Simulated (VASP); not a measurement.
# MgTe (Fm-3m): band edges, masses and strain

Aim: the gap of MgTe, the masses at its band edges and their response to strain. The start is a computed cell from the Materials Project.

Main program and level: VASP 6.6.1; LDA; plane waves and PAW (Mg, Te), in the first sound run; inputs show where later runs differ.

## 1. Starting point

It takes space group Fm-3m (No. 225, cubic). Conventional cell: a = 5.945 Å, b = 5.945 Å, c = 5.945 Å, α = 90.00°, β = 90.00°, γ = 90.00°. Nearest to Mg lie 6 Te at 2.97 Å. Te has 6 Mg at 2.97 Å nearest. Farther neighbours and most contacts between anions are not listed.

## 2. Relaxation of the atoms

The cell is kept as given; the atoms are relaxed first, so that no residual force shifts the band edges.

INCAR reads:

```
SYSTEM = MgTe
PREC = Accurate
ENCUT = 400
EDIFF = 1E-06
NELM = 100
ISMEAR = 0
SIGMA = 0.02
LREAL = .FALSE.
ALGO = Normal
GGA = CA
NBANDS = 10
LORBIT = 11
LWAVE = .FALSE.
LCHARG = .FALSE.
KPAR = 4
IBRION = 2
NSW = 40
ISIF = 2
EDIFFG = -0.005
```

POSCAR reads:

```
MgTe
1.0
    0.0000000000      2.9723950000      2.9723950000
    2.9723950000      0.0000000000      2.9723950000
    2.9723950000      2.9723950000      0.0000000000
Mg Te
1 1
Direct
    0.0000000000      0.0000000000      0.0000000000
    0.5000000000      0.5000000000      0.5000000000
```

KPOINTS reads:

```
Automatic mesh
0
Gamma
8 8 8
0 0 0
```

Potentials, in the order of the species: Mg and Te (LDA family, release 64).

Started as:

```sh
$ mpirun -np 4 vasp_std
```

The program printed:

```text
[banner, memory and clock lines left out]
running    4 mpi-ranks, on    1 nodes
 distrk:  each k-point on    1 cores,    4 groups
 distr:  one band on    1 cores,    1 groups

 POSCAR found type information on POSCAR MgTe
 POSCAR found :  2 types and       2 ions
 LDA part: xc-table for (Slater(with rela. corr.)+CA(PZ))
 , standard interpolation
 POSCAR, INCAR and KPOINTS ok, starting setup
 FFT: planning ... GRIDC
 FFT: planning ... GRID_SOFT
 FFT: planning ... GRID
 WAVECAR not read
 entering main loop
       N       E                     dE             d eps       ncg     rms          rms(c)
DAV:   1     0.175918809525E+02    0.17592E+02   -0.26687E+03   580   0.494E+02
DAV:   2    -0.644661599526E+01   -0.24038E+02   -0.22976E+02   722   0.776E+01
DAV:   3    -0.754258928864E+01   -0.10960E+01   -0.10943E+01   724   0.191E+01
DAV:   4    -0.755261302915E+01   -0.10024E-01   -0.10023E-01   720   0.218E+00
DAV:   5    -0.755279915435E+01   -0.18613E-03   -0.18612E-03   712   0.260E-01    0.330E+00
DAV:   6    -0.735739737666E+01    0.19540E+00   -0.29729E-01   626   0.201E+00    0.216E+00
DAV:   7    -0.731169868402E+01    0.45699E-01   -0.18587E-01   654   0.163E+00    0.813E-01
DAV:   8    -0.730936692367E+01    0.23318E-02   -0.83903E-03   644   0.490E-01    0.234E-01
DAV:   9    -0.730929588601E+01    0.71038E-04   -0.44013E-04   714   0.120E-01    0.663E-02
DAV:  10    -0.730928981246E+01    0.60736E-05   -0.26757E-05   646   0.260E-02    0.309E-02
DAV:  11    -0.730928881943E+01    0.99302E-06   -0.66449E-06   648   0.116E-02
   1 F= -.73092888E+01 E0= -.73092888E+01  d E =-.730929E+01
 curvature:   0.00 expect dE= 0.000E+00 dE for cont linesearch  0.000E+00
 trial: gam= 0.00000 g(F)=  0.489E-60 g(S)=  0.000E+00 ort = 0.000E+00 (trialstep = 0.100E+01)
 search vector abs. value=  0.100E-09
 reached required accuracy - stopping structural energy minimisation
```

Run time: 3.2 s. Hardware: 4 MPI ranks of Intel Xeon Platinum 8259CL at 2.50GHz (Skylake/Cascade Lake), shared host; peak memory 0.54 GiB.

Lines that name or quote the potential files are left out of all logs, and their timing lines are given in words.

From OUTCAR (step 2):

```text
ion  position               nearest neighbor table
   1  0.000  0.000  0.000-   2 2.97   2 2.97   2 2.97   2 2.97   2 2.97   2 2.97
   2  0.500  0.500  0.500-   1 2.97   1 2.97   1 2.97   1 2.97   1 2.97   1 2.97

  LATTYP: Found a face centered cubic cell.
 ALAT       =     5.9447900000

 Subroutine GETGRP returns: Found 48 space group operations
 (whereof 48 operations were pure point group operations)

The static configuration has the point symmetry O_h .

 Found     29 irreducible k-points:

   k-points           NKPTS =     29   k-points in BZ     NKDIM =     29   number of bands    NBANDS=     10

   dimension x,y,z NGX =    28 NGY =   28 NGZ =   28
   dimension x,y,z NGXF=    56 NGYF=   56 NGZF=   56

   ENCUT  =  400.0 eV  29.40 Ry    5.42 a.u.   6.86  6.86  6.86*2*pi/ulx,y,z

   NELECT =       8.0000    total number of electrons

 k-points in reciprocal lattice and weights: Automatic mesh
   0.00000000  0.00000000  0.00000000       0.002
   0.12500000  0.00000000  0.00000000       0.016
   0.25000000  0.00000000  0.00000000       0.016
   0.37500000  0.00000000  0.00000000       0.016
   0.50000000  0.00000000  0.00000000       0.008
   0.12500000  0.12500000  0.00000000       0.012
   0.25000000  0.12500000  0.00000000       0.047
   0.37500000  0.12500000  0.00000000       0.047
   0.50000000  0.12500000  0.00000000       0.047
[...]
-0.37500000  0.50000000  0.12500000       0.023
  -0.25000000  0.50000000  0.25000000       0.012

 average (electrostatic) potential at core
       1 -37.4921       2 -89.6690

 E-fermi :   4.4957

 k-point     1 :       0.0000    0.0000    0.0000
  band No.  band energies     occupation
      1      -7.0411      2.00000
      2       4.4149      2.00000
      3       4.4149      2.00000
      4       4.4149      2.00000
      5       6.4475      0.00000
      6      10.4080      0.00000
      7      10.4080      0.00000
      8      10.4080      0.00000
      9      12.6250      0.00000
    ...

 k-point     2 :       0.1250    0.0000    0.0000
  band No.  band energies     occupation
      1      -6.9126      2.00000
      2       3.1765      2.00000
      3       4.3255      2.00000
      4       4.3255      2.00000
      5       7.3627      0.00000
      6      10.2201      0.00000
      7      10.5538      0.00000
      8      10.5538      0.00000
      9      11.3256      0.00000
    ...

 k-point     3 :       0.2500    0.0000    0.0000
  band No.  band energies     occupation
      1      -6.5626      2.00000
      2       1.4363      2.00000
      3       4.1348      2.00000
      4       4.1348      2.00000
      5       7.7667      0.00000
      6       9.7371      0.00000
      7       9.7371      0.00000
      8      10.7920      0.00000
      9      11.8138      0.00000
    ...

  Total       -0.8313749     -0.8313749     -0.8313749      0.0000000      0.0000000      0.0000000
  in kB      -25.3605062    -25.3605062    -25.3605062      0.0000000      0.0000000      0.0000000
  external PRESSURE =     -25.3605062 kB  Pullay stress =       0.0000000 kB

  energy-cutoff  :      400.00
  volume of cell :       52.52
      direct lattice vectors                 reciprocal lattice vectors
     0.000000000  2.972395000  2.972395000    -0.168214521  0.168214521  0.168214521
     2.972395000  0.000000000  2.972395000     0.168214521 -0.168214521  0.168214521
     2.972395000  2.972395000  0.000000000     0.168214521  0.168214521 -0.168214521

 POSITION                                       TOTAL-FORCE (eV/Angst)
 -----------------------------------------------------------------------------------
      0.00000      0.00000      0.00000        -0.000000     -0.000000     -0.000000
      2.97240      2.97240      2.97240         0.000000      0.000000      0.000000
 -----------------------------------------------------------------------------------
    total drift:                                0.000000      0.000000      0.000000

  FREE ENERGIE OF THE ION-ELECTRON SYSTEM (eV)
  ---------------------------------------------------
  free  energy   TOTEN  =        -7.3092888194 eV

  energy  without entropy=       -7.3092888194  energy(sigma->0) =       -7.30928882

 reached required accuracy - stopping structural energy minimisation

 total charge
# of ion       s       p       d       tot
------------------------------------------
    1        0.155   0.115   0.025   0.294
    2        1.353   2.132   0.014   3.499
--------------------------------------------------
tot          1.507   2.247   0.039   3.793

[... 3 further parts left out ...]
```

CONTCAR:

```
MgTe
   1.00000000000000
     0.0000000000000000    2.9723950000000001    2.9723950000000001
     2.9723950000000001    0.0000000000000000    2.9723950000000001
     2.9723950000000001    2.9723950000000001    0.0000000000000000
  Mg              Te
     1     1
Direct
     0.0000000000000000    0.0000000000000000    0.0000000000000000
     0.5000000000000000    0.5000000000000000    0.5000000000000000
```

The gap is read on the k-mesh alone, so it is an upper bound where the band edges lie off the mesh. The run keeps the 48 symmetry operations of its start, so it cannot find a distortion of lower symmetry.

The forces vanish from the start, and no atom moves.

Numbers from this step:

* SCF cycles: 11
* electrons: 8
* bands: 10
* irreducible k-points: 29
* symmetry operations: 48
* free energy (TOTEN): -7.309 eV
* Fermi energy: 4.496 eV
* pressure: -2.536 GPa
* metallic: no
* valence top at k: 0, 0, 0
* conduction bottom at k: 0.5, 0.5, 0
* least direct gap at k: 0, 0, 0
* gap on the k-mesh: 0.3441 eV
* least direct gap on the k-mesh: 2.033 eV

## 3. Bands on a dense mesh

A dense even mesh and a path are solved together, since either alone can miss a band edge.

Changes to INCAR since step 2:

```diff
@@ -10,3 +10,3 @@
 GGA = CA
-NBANDS = 10
+NBANDS = 16
 LORBIT = 11
@@ -15,5 +15,2 @@
 KPAR = 4
-IBRION = 2
-NSW = 40
 ISIF = 2
-EDIFFG = -0.005
```

POSCAR is that of step 2.

KPOINTS reads:

```
Automatic mesh
0
Gamma
12 12 12
0 0 0
```

KPOINTS_OPT reads:

```
Line mode
24
Line-mode
Reciprocal
  0.00000000   0.00000000   0.00000000 GAMMA
  0.50000000   0.00000000   0.50000000 X

  0.50000000   0.00000000   0.50000000 X
  0.50000000   0.25000000   0.75000000 W

  0.50000000   0.25000000   0.75000000 W
  0.37500000   0.37500000   0.75000000 K

  0.37500000   0.37500000   0.75000000 K
  0.00000000   0.00000000   0.00000000 GAMMA

  0.00000000   0.00000000   0.00000000 GAMMA
  0.50000000   0.50000000   0.50000000 L

  0.50000000   0.50000000   0.50000000 L
  0.62500000   0.25000000   0.62500000 U

  0.62500000   0.25000000   0.62500000 U
  0.50000000   0.25000000   0.75000000 W

  0.50000000   0.25000000   0.75000000 W
  0.50000000   0.50000000   0.50000000 L

  0.50000000   0.50000000   0.50000000 L
  0.37500000   0.37500000   0.75000000 K

  0.62500000   0.25000000   0.62500000 U
  0.50000000   0.00000000   0.50000000 X
```

Started as:

```sh
$ mpirun -np 4 vasp_std
```

The program printed:

```text
[... set-up lines as in an earlier step ...]
 entering main loop
       N       E                     dE             d eps       ncg     rms          rms(c)
DAV:   1     0.157488633517E+02    0.15749E+02   -0.25061E+03  2344   0.305E+02
DAV:   2    -0.658081492727E+01   -0.22330E+02   -0.21243E+02  3144   0.634E+01
DAV:   3    -0.754341072423E+01   -0.96260E+00   -0.96150E+00  2920   0.130E+01
DAV:   4    -0.755330403346E+01   -0.98933E-02   -0.98929E-02  3088   0.155E+00
DAV:   5    -0.755347326146E+01   -0.16923E-03   -0.16923E-03  3016   0.188E-01    0.330E+00
DAV:   6    -0.735851020330E+01    0.19496E+00   -0.22767E-01  2696   0.126E+00    0.216E+00
DAV:   7    -0.731296835889E+01    0.45542E-01   -0.14484E-01  2896   0.104E+00    0.819E-01
DAV:   8    -0.731068294723E+01    0.22854E-02   -0.91272E-03  2568   0.352E-01    0.196E-01
DAV:   9    -0.731067987587E+01    0.30714E-05   -0.73065E-04  2912   0.927E-02    0.622E-02
DAV:  10    -0.731064042887E+01    0.39447E-04   -0.12624E-04  2840   0.345E-02    0.117E-02
DAV:  11    -0.731064094964E+01   -0.52077E-06   -0.10303E-05  2968   0.116E-02    0.156E-02
DAV:  12    -0.731064081626E+01    0.13338E-06   -0.15833E-07  1920   0.182E-03
   1 F= -.73106408E+01 E0= -.73106408E+01  d E =-.273988E-13
 Start KPOINTS_OPT (optional k-point list driver)
k-point batch [1-72\240]
       N       E                     dE             ncg
DAV:   1     0.159835562428E+04   -0.12623E+05     2384
DAV:   2     0.855425557994E+02   -0.15128E+04     3136
DAV:   3     0.240181465878E+02   -0.61524E+02     3048
DAV:   4     0.233241893793E+02   -0.69396E+00     2888
DAV:   5     0.233100575771E+02   -0.14132E-01     3088
DAV:   6     0.233096947872E+02   -0.36279E-03     2856
DAV:   7     0.233096842133E+02   -0.10574E-04     3088
DAV:   8     0.233096839418E+02   -0.27146E-06     2136
[...]
k-point batch [217-240\240]
       N       E                     dE             ncg
DAV:   1     0.112723632009E+05   -0.55341E+04      776
DAV:   2     0.107632251609E+05   -0.50914E+03     1000
DAV:   3     0.107455321774E+05   -0.17693E+02     1112
DAV:   4     0.107453350005E+05   -0.19718E+00      880
DAV:   5     0.107453309616E+05   -0.40389E-02     1120
DAV:   6     0.107453308496E+05   -0.11196E-03      976
DAV:   7     0.107453308462E+05   -0.34755E-05     1112
DAV:   8     0.107453308461E+05   -0.87284E-07      768
```

The job ended after 27 s (4 MPI ranks; peak memory 0.71 GiB).

Parts of OUTCAR (step 3):

```text
The static configuration has the point symmetry O_h .

 Found     72 irreducible k-points:

   k-points           NKPTS =     72   k-points in BZ     NKDIM =     72   number of bands    NBANDS=     16

   NELECT =       8.0000    total number of electrons

 E-fermi :   4.5135

 k-point     1 :       0.0000    0.0000    0.0000
  band No.  band energies     occupation
      1      -7.0422      2.00000
      2       4.4139      2.00000
      3       4.4139      2.00000
      4       4.4139      2.00000
      5       6.4472      0.00000
      6      10.4078      0.00000
      7      10.4078      0.00000
      8      10.4078      0.00000
      9      12.6246      0.00000
    ...

 k-point     2 :       0.0833    0.0000    0.0000
  band No.  band energies     occupation
      1      -6.9844      2.00000
      2       3.7439      2.00000
      3       4.3721      2.00000
      4       4.3721      2.00000
      5       6.9897      0.00000
      6      10.2592      0.00000
      7      10.5218      0.00000
      8      10.5218      0.00000
      9      11.6171      0.00000
    ...

  Total       -0.8333842     -0.8333842     -0.8333842      0.0000000      0.0000000      0.0000000
  in kB      -25.4217983    -25.4217983    -25.4217983      0.0000000      0.0000000      0.0000000
  external PRESSURE =     -25.4217983 kB  Pullay stress =       0.0000000 kB

 POSITION                                       TOTAL-FORCE (eV/Angst)
 -----------------------------------------------------------------------------------
      0.00000      0.00000      0.00000        -0.000000      0.000000      0.000000
      2.97240      2.97240      2.97240         0.000000     -0.000000     -0.000000
 -----------------------------------------------------------------------------------
    total drift:                                0.000000      0.000000      0.000000

  FREE ENERGIE OF THE ION-ELECTRON SYSTEM (eV)
  ---------------------------------------------------
  free  energy   TOTEN  =        -7.3106408163 eV

  energy  without entropy=       -7.3106408163  energy(sigma->0) =       -7.31064082

 total charge
# of ion       s       p       d       tot
------------------------------------------
    1        0.155   0.115   0.025   0.294
    2        1.353   2.132   0.014   3.499
--------------------------------------------------
tot          1.508   2.246   0.039   3.793

[... 6 parts as in an earlier step ...]

[... 6 further parts left out ...]
```

Numbers from this step:

```
SCF cycles                        : 12
bands                             : 16
irreducible k-points              : 72
free energy (TOTEN)               : -7.311 eV
Fermi energy                      : 4.513 eV
pressure                          : -2.542 GPa
least gap on mesh and path        : 0.3382 eV
least direct gap on mesh and path : 2.033 eV
valence top at k                  : 0.06522, 0.06522, 0.1304
```

Electronic bands along the path, in eV, zero at the valence-band top; v1 is the highest filled band, c1 the lowest empty one:

| point | v3 | v2 | v1 | c1 | c2 | c3 | c4 |
| --- | --- | --- | --- | --- | --- | --- | --- |
| Γ | -0.01 | -0.01 | -0.01 | 2.03 | 5.99 | 5.99 | 5.99 |
| 0.48 of the way | -2.50 | -1.03 | -1.03 | 2.69 | 4.10 | 6.20 | 7.80 |
| X | -4.10 | -1.82 | -1.82 | 0.34 | 3.07 | 9.91 | 9.91 |
| 0.48 of the way | -3.89 | -2.37 | -2.31 | 1.46 | 4.00 | 7.41 | 9.27 |
| W | -3.24 | -3.24 | -2.77 | 3.18 | 5.19 | 6.37 | 6.37 |
| 0.48 of the way | -3.54 | -3.30 | -2.12 | 2.46 | 5.37 | 6.02 | 7.71 |
| K | -3.65 | -3.41 | -1.45 | 1.65 | 5.18 | 7.04 | 8.34 |
| 0.48 of the way | -3.31 | -1.71 | -0.24 | 4.14 | 4.90 | 5.03 | 5.91 |
| Γ | -0.01 | -0.01 | -0.01 | 2.03 | 5.99 | 5.99 | 5.99 |
| 0.48 of the way | -2.84 | -0.27 | -0.27 | 3.35 | 5.39 | 5.39 | 6.32 |
| L | -4.87 | -0.51 | -0.51 | 3.11 | 4.39 | 4.39 | 5.94 |
| 0.48 of the way | -4.54 | -1.90 | -0.89 | 2.85 | 4.92 | 5.28 | 8.08 |
| U | -3.65 | -3.41 | -1.45 | 1.65 | 5.18 | 7.04 | 8.34 |
| 0.48 of the way | -3.56 | -3.31 | -2.03 | 2.36 | 5.35 | 6.11 | 7.83 |
| W | -3.24 | -3.24 | -2.77 | 3.18 | 5.19 | 6.37 | 6.37 |
| 0.52 of the way | -4.43 | -2.09 | -1.19 | 3.21 | 4.22 | 6.16 | 7.90 |
| L | -4.87 | -0.51 | -0.51 | 3.11 | 4.39 | 4.39 | 5.94 |
| 0.52 of the way | -4.48 | -2.07 | -0.94 | 2.72 | 5.14 | 5.42 | 7.89 |
| K | -3.65 | -3.41 | -1.45 | 1.65 | 5.18 | 7.04 | 8.34 |
| jump to U | -3.65 | -3.41 | -1.45 | 1.65 | 5.18 | 7.04 | 8.34 |
| 0.52 of the way | -3.99 | -2.44 | -1.74 | 0.86 | 3.59 | 8.54 | 9.41 |
| X | -4.10 | -1.82 | -1.82 | 0.34 | 3.07 | 9.91 | 9.91 |

Of the projections kept (Mg, Te), the largest for each band there; the rest of the weight can lie on other orbitals:

| point | v3 | v2 | v1 | c1 | c2 | c3 | c4 |
| --- | --- | --- | --- | --- | --- | --- | --- |
| Γ | Te 0.96 | Te 0.95 | Te 0.95 | Te 0.60 | Te 0.74 | Te 0.74 | Te 0.74 |
| X | Te 0.89 | Te 0.91 | Te 0.91 | Mg 0.75 | Te 0.74 | Te 0.57 | Te 0.57 |
| W | Te 0.90 | Te 0.90 | Te 0.72 | Te 0.62 | Mg 0.57 | Te 0.88 | Te 0.88 |
| K | Te 0.89 | Te 0.77 | Te 0.93 | Mg 0.61 | Te 0.81 | Te 0.59 | Te 0.51 |
| Γ | Te 0.95 | Te 0.96 | Te 0.95 | Te 0.60 | Te 0.74 | Te 0.74 | Te 0.74 |
| L | Te 0.74 | Te 0.97 | Te 0.97 | Te 0.73 | Mg 0.58 | Mg 0.58 | Mg 0.73 |

The electronic bands as a text plot (rows in eV, shown from -4.9 to 6.3 only):

```
    6.1 |++           ++  ++ +  ++++++ ++++  +  +    +  +   +
    5.6 | + +        +   + ++ +++   ++       ++  +         + +
    5.2 |  +          +++   +++       +     +  +++++  +    +
    4.7 |  +        +        ++        ++  ++       +  + ++   +
    4.2 |   +                ++          +++         +  +++
    3.8 |  + +     +           +                      ++       +
    3.3 |   + +++++   +     +   +    +++++++      +++++++++     +
    2.8 | +          +     +        +       +    +
    2.4 |    +      +  +  +      + +         +  +          ++
    1.9 |+              ++        +           +              +
    1.4 |     +                                +              +
    1.0 |      +   +                                           +
    0.5 |       +++                                             +
    0.0 |*                    *******
   -0.4 | **                **  ** * ******            ***
   -0.9 | * *              *   *           ***        ** ***
   -1.4 |  * **         ***   * *   *      *  **     **   * ***
   -1.8 |   *  ****          * *            *   *   *          **
   -2.3 |          *   *    *        *           * * *     *   *
   -2.8 |    *      ***    *  *              *    * *       *
   -3.2 |     *      **** *  *        *       ******         **
   -3.7 |      *    *  **** *          *      ***  *         **
   -4.2 |       ****       *                 *      *       *  **
   -4.6 |                               *****        *******
         Γ       X    W  K        Γ      L     U  W     L   K|U X
```

At this level the gap is 0.34 eV. At -2.5 GPa the cell is away from the equilibrium volume of this level: left free, it would shrink.

(Continued in part 2 of 8.)

[Lines on the potential files, build, host, timing and source positions are cut from VASP's logs without a mark.]

[Logs are printed without paths, hosts, clocks, repeated set-up lines and the standing remarks that a program may print on its own settings, such as how far it seeks lower states.]

[Hosts, paths, dates, database ids (printed as entryN), source tags and the programs' standing remarks are cut or masked in the printed files.]

[In band tables of VASP the shares of atoms and orbitals are scaled to a sum of 1 inside the atoms' spheres.]

[Gaps and slopes under strain along one axis are those of the sampled path and mesh points; where strain splits equal valleys, another of them can be the edge.]
